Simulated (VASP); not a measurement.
# Si (Fd-3m) in VASP: elastic constants with PBE

Aim: the elastic constants of Si with PBE.

All numbers are computed with VASP 6.6.1; they aren't measurements. Logs are shortened: lines on timing, memory, paths and dates and some standing lists are left out, and cuts for length are marked.

### 1 The cell of the first run

It takes space group Fd-3m (No. 227, cubic). The conventional cell has a = 5.379 Å, b = 5.379 Å, c = 5.379 Å, α = 90.00°, β = 90.00°, γ = 90.00°. Si (site symmetry -43m) has 4 Si at 2.33 Å within 3.1 Å.

### 2 Elastic constants, PBE

File INCAR:

```
PREC     = Accurate       # precision mode
ENCUT    = 600            # plane-wave cutoff, eV
EDIFF    = 1E-8           # SCF threshold, eV
ISMEAR   = 0              # smearing method
SIGMA    = 0.01           # smearing width, eV
LREAL    = False          # projectors in reciprocal space
LASPH    = True           # aspherical terms in the spheres
NELM     = 80             # most SCF steps
ALGO     = Normal         # electronic algorithm
ISIF     = 3              # what is computed and relaxed
LWAVE    = False          # write WAVECAR
LCHARG   = False          # write CHGCAR
GGA      = PE             # functional
IBRION   = 6              # ionic algorithm
NFREE    = 2            
POTIM    = 0.015          # step
NSW      = 1              # ionic steps
```

File KPOINTS:

```
Automatic mesh
0
Gamma
  12 12 12
```

File POSCAR:

```
Si
1.0
    0.0000000000      2.6895096452      2.6895096452
    2.6895096452      0.0000000000      2.6895096452
    2.6895096452      2.6895096452      0.0000000000
Si
2
Direct
    0.5000000000      0.5000000000      0.5000000000
    0.7500000000      0.7500000000      0.7500000000
```

Potentials or basis: VASP PAW PBE potentials, release 64 (Si).

Started as:

```sh
> cat potpaw_PBE.64/Si/POTCAR > POTCAR
> mpirun -np 1 vasp_std > vasp.out
```

OUTCAR:

```text
PREC = Accurate
   ENCUT = 600
   EDIFF = 1E-8
   ISMEAR = 0
   LREAL = False
   LASPH = True
   NELM = 80
   ISIF = 3
   GGA = PE
   IBRION = 6
   NFREE = 2
   POTIM = 0.015
   NSW = 1

 ion  position               nearest neighbor table
   1  0.500  0.500  0.500-   2 2.33   2 2.33   2 2.33   2 2.33
   2  0.750  0.750  0.750-   1 2.33   1 2.33   1 2.33   1 2.33

  LATTYP: Found a face centered cubic cell.
 ALAT       =     5.3790192904

  Lattice vectors:

 A1 = (   0.0000000000,   2.6895096452,   2.6895096452)
 A2 = (   2.6895096452,   0.0000000000,   2.6895096452)
 A3 = (   2.6895096452,   2.6895096452,   0.0000000000)

Analysis of symmetry for initial positions (statically):
=====================================================================
 Subroutine PRICEL returns:
 Original cell was already a primitive cell.

 Routine SETGRP: Setting up the symmetry group for a
 face centered cubic supercell.

 Subroutine GETGRP returns: Found 48 space group operations
 (whereof 24 operations were pure point group operations)
 out of a pool of 48 trial point group operations.

The static configuration has the point symmetry T_d .
 The point group associated with its full space group is O_h .

Analysis of symmetry for dynamics (positions and initial velocities):
=====================================================================
 Subroutine PRICEL returns:
 Original cell was already a primitive cell.

 Routine SETGRP: Setting up the symmetry group for a
 face centered cubic supercell.

 Subroutine GETGRP returns: Found 48 space group operations
 (whereof 24 operations were pure point group operations)
 out of a pool of 48 trial point group operations.

The dynamic configuration has the point symmetry T_d .
 The point group associated with its full space group is O_h .

 Subroutine INISYM returns: Found 48 space group operations
 (whereof 24 operations are pure point group operations),
 and found     1 'primitive' translations

----------------------------------------------------------------------------------------

                                     Primitive cell

  volume of cell :      38.9089

  direct lattice vectors                    reciprocal lattice vectors
     0.000000000  2.689509645  2.689509645    -0.185907495  0.185907495  0.185907495
     2.689509645  0.000000000  2.689509645     0.185907495 -0.185907495  0.185907495
     2.689509645  2.689509645  0.000000000     0.185907495  0.185907495 -0.185907495

  length of vectors
     3.803541016  3.803541016  3.803541016     0.322001226  0.322001226  0.322001226

  position of ions in fractional coordinates (direct lattice)
     0.500000000  0.500000000  0.500000000
     0.750000000  0.750000000  0.750000000

  ion indices of the primitive-cell ions
   primitive index   ion index
                 1           1
                 2           2

----------------------------------------------------------------------------------------

 KPOINTS: Automatic mesh

Automatic generation of k-mesh.
 Grid dimensions read from file:
 generate k-points for:   12   12   12

 Generating k-lattice:

  Cartesian coordinates                     Fractional coordinates (reciprocal lattice)
[... 108 lines left out ...]

  energy without entropy =      -10.82087141  energy(sigma->0) =      -10.82087141

------------------------ aborting loop because EDIFF is reached ----------------------------------------

  FORCE on cell =-STRESS in cart. coord.  units (eV):
  Direction    XX          YY          ZZ          XY          YZ          ZX
  --------------------------------------------------------------------------------------
  -------------------------------------------------------------------------------------
  Total        1.1917433      1.1917433      1.1917433      0.0000000      0.0000000      0.0000000
  in kB       49.0731537     49.0731537     49.0731537      0.0000000      0.0000000      0.0000000
  external PRESSURE =      49.0731537 kB  Pullay stress =       0.0000000 kB
[... 89 lines left out ...]
  FREE ENERGIE OF THE ION-ELECTRON SYSTEM (eV)
  ---------------------------------------------------
  free  energy   TOTEN  =       -10.7982307818 eV

  energy  without entropy=      -10.7982307818  energy(sigma->0) =      -10.79823078

[... ionic steps 4 to 12 ...]

--------------------------------------- Ionic step       13  -------------------------------------------

 number of electron       8.0000000 magnetization

------------------------ aborting loop because EDIFF is reached ----------------------------------------
[... 67 lines left out ...]
--------------------------------------- Ionic step       15  -------------------------------------------

 number of electron       8.0000000 magnetization

 Free energy of the ion-electron system (eV)
  ---------------------------------------------------
  ext. energy  EPLUGINS =         0.00000000
  ---------------------------------------------------
  free energy    TOTEN  =       -10.81925492 eV

  energy without entropy =      -10.81925492  energy(sigma->0) =      -10.81925492

 E-fermi :   6.3047     XC(G=0):  -9.5219

 val. band max:        6.1932263094   @ k =   0.0000   0.0000   0.0000
 cond. band min:       6.6372631869   @ k =   0.0000   0.4167   0.4167
 fundamental gap:      0.4440368775
 Fermi energy:         6.3047423266

 k-point     1 :       0.0000    0.0000    0.0000
  band No.  band energies     occupation
      1      -6.0376      2.00000
      2       6.0464      2.00000
      3       6.1204      2.00000
      4       6.1932      2.00000
      5       8.6540      0.00000
      6       8.6959      0.00000
      7       8.7393      0.00000
      8       9.8278      0.00000
[... 243 lines left out ...]
 k-point    24 :      -0.4167    0.1667    0.0000
  band No.  band energies     occupation
      1      -3.3685      2.00000
      2      -0.7253      2.00000
      3       3.0415      2.00000
      4       4.4959      2.00000
      5       8.3213      0.00000
      6      10.2439      0.00000
      7      10.5043      0.00000
      8      14.2188      0.00000

 [... further k-points ...]

------------------------ aborting loop because EDIFF is reached ----------------------------------------

  FORCE on cell =-STRESS in cart. coord.  units (eV):
  Direction    XX          YY          ZZ          XY          YZ          ZX
  --------------------------------------------------------------------------------------
  -------------------------------------------------------------------------------------
  Total        1.1910611      1.1952563      1.1952563      0.0000000     -0.1685595      0.0000000
  in kB       49.0450650     49.2178112     49.2178112      0.0000000     -6.9408795      0.0000000
  external PRESSURE =      49.1602291 kB  Pullay stress =       0.0000000 kB
[... 17 lines left out ...]
  FREE ENERGIE OF THE ION-ELECTRON SYSTEM (eV)
  ---------------------------------------------------
  free  energy   TOTEN  =       -10.8192549197 eV

  energy  without entropy=      -10.8192549197  energy(sigma->0) =      -10.81925492

 INTERNAL STRAIN TENSORS FROM STRAINED CELLS
 ============================================

 INTERNAL STRAIN TENSOR FOR ION    1 for displacements in x,y,z  (eV/Angst):
          X           Y           Z          XY          YZ          ZX
  --------------------------------------------------------------------------------
  x    -0.00000    -0.00000     0.00000    -0.00000    11.25133     0.00000
  y     0.00000    -0.00000     0.00000    -0.00000     0.00000    11.25124
  z     0.00000     0.00000     0.00000    11.25141    -0.00000     0.00000

 INTERNAL STRAIN TENSORS FROM DISPLACED ATOMS
 ============================================

 INTERNAL STRAIN TENSOR FOR ION    1 for displacements in x,y,z  (eV/Angst):
          X           Y           Z          XY          YZ          ZX
  --------------------------------------------------------------------------------
  x    -0.00000     0.00000     0.00000     0.00000    11.24280     0.00000
  y     0.00000    -0.00000     0.00000     0.00000     0.00000    11.24280
  z     0.00000     0.00000    -0.00000    11.24280     0.00000     0.00000

 INTERNAL STRAIN TENSOR FOR ION    2 for displacements in x,y,z  (eV/Angst):
          X           Y           Z          XY          YZ          ZX
  --------------------------------------------------------------------------------
  x     0.00000     0.00000     0.00000     0.00000   -11.24280     0.00000
  y     0.00000     0.00000     0.00000     0.00000     0.00000   -11.24280
  z     0.00000     0.00000     0.00000   -11.24280     0.00000     0.00000

 Eigenvectors and eigenvalues of the dynamical matrix
 ----------------------------------------------------

   1 f  =   15.814197 THz    99.363528 2PiTHz  527.504819 cm-1    65.402233 meV
             X         Y         Z           dx          dy          dz
      2.689510  2.689510  2.689510     0.000000   -0.707107    0.000000
      4.034264  4.034264  4.034264     0.000000    0.707107    0.000000
[... 21 lines left out ...]
   6 f  =    0.000000 THz     0.000000 2PiTHz    0.000000 cm-1     0.000000 meV
             X         Y         Z           dx          dy          dz
      2.689510  2.689510  2.689510     0.000000    0.000000    0.707107
      4.034264  4.034264  4.034264     0.000000    0.000000    0.707107

--------------------------------------------------------------------------------------------------------

 ELASTIC MODULI CONTR FROM IONIC RELAXATION (kBar)
 Direction    XX          YY          ZZ          XY          YZ          ZX
 --------------------------------------------------------------------------------
 XX          -0.0000      0.0000      0.0000      0.0000      0.0000      0.0000
 YY           0.0000     -0.0000      0.0000      0.0000      0.0000      0.0000
 ZZ           0.0000      0.0000     -0.0000      0.0000      0.0000      0.0000
 XY           0.0000      0.0000      0.0000   -362.2206      0.0000      0.0000
 YZ           0.0000      0.0000      0.0000      0.0000   -362.2206      0.0000
 ZX           0.0000      0.0000      0.0000      0.0000      0.0000   -362.2206
 --------------------------------------------------------------------------------

 TOTAL ELASTIC MODULI (kBar)
 Direction    XX          YY          ZZ          XY          YZ          ZX
 --------------------------------------------------------------------------------
 XX        1686.6717    722.9367    722.9367      0.0000      0.0000      0.0000
 YY         722.9367   1686.6717    722.9367      0.0000      0.0000      0.0000
 ZZ         722.9367    722.9367   1686.6717      0.0000     -0.0000      0.0000
 XY           0.0000      0.0000      0.0000    778.3983      0.0000      0.0000
 YZ           0.0000      0.0000     -0.0000      0.0000    778.3983     -0.0000
 ZX           0.0000      0.0000      0.0000      0.0000     -0.0000    778.3983
 --------------------------------------------------------------------------------
```

Wall time 19 min (1 thread of Intel Xeon Platinum 8488C (Sapphire Rapids), shared host); peak memory 0.38 GiB.

Results:

| Property | Result |
| --- | --- |
| Elastic constants C11, C12, C44 | 174, 77, 78 GPa |
| Voigt bulk modulus | 109 GPa |
| Highest phonon frequency at Γ | 528 cm⁻¹ |

Phonon frequencies in cm⁻¹ (negative: imaginary):
| q point | frequencies |
| --- | --- |
| (0.000, 0.000, 0.000) | 0 0 0 528 528 528 |

Elastic tensor in Voigt notation (GPa, in the Cartesian axes of the cell as first typed):
```
174  77  77   0   0   0
 77 174  77   0   0   0
 77  77 174   0   0   0
  0   0   0  78   0   0
  0   0   0   0  78   0
  0   0   0   0   0  78
```

Clamped-ion elastic tensor (GPa):
```
174  77  77   0   0   0
 77 174  77   0   0   0
 77  77 174   0   0   0
  0   0   0 114   0   0
  0   0   0   0 114   0
  0   0   0   0   0 114
```

On the elastic constants: the cell is under a pressure of 4.9 GPa, the mean of the first three numbers on the first "in kB" line of OUTCAR. By convention, VASP's IBRION = 6 tables give the curvature of the energy in logarithmic strain, while the moduli and stability follow from the slopes of stress against strain. In a stressed cell the two differ by the pressure in the nine constants of the upper-left block (C11, C12, …, C33). So 4.9 GPa was added to those nine, and the others, such as C44, are unchanged. That makes C11 174 GPa in place of 169, and the Voigt bulk modulus 109 GPa in place of 104. The table in the OUTCAR excerpt is as VASP printed it.

Caveat: the cell is under stress, which shifts elastic constants.
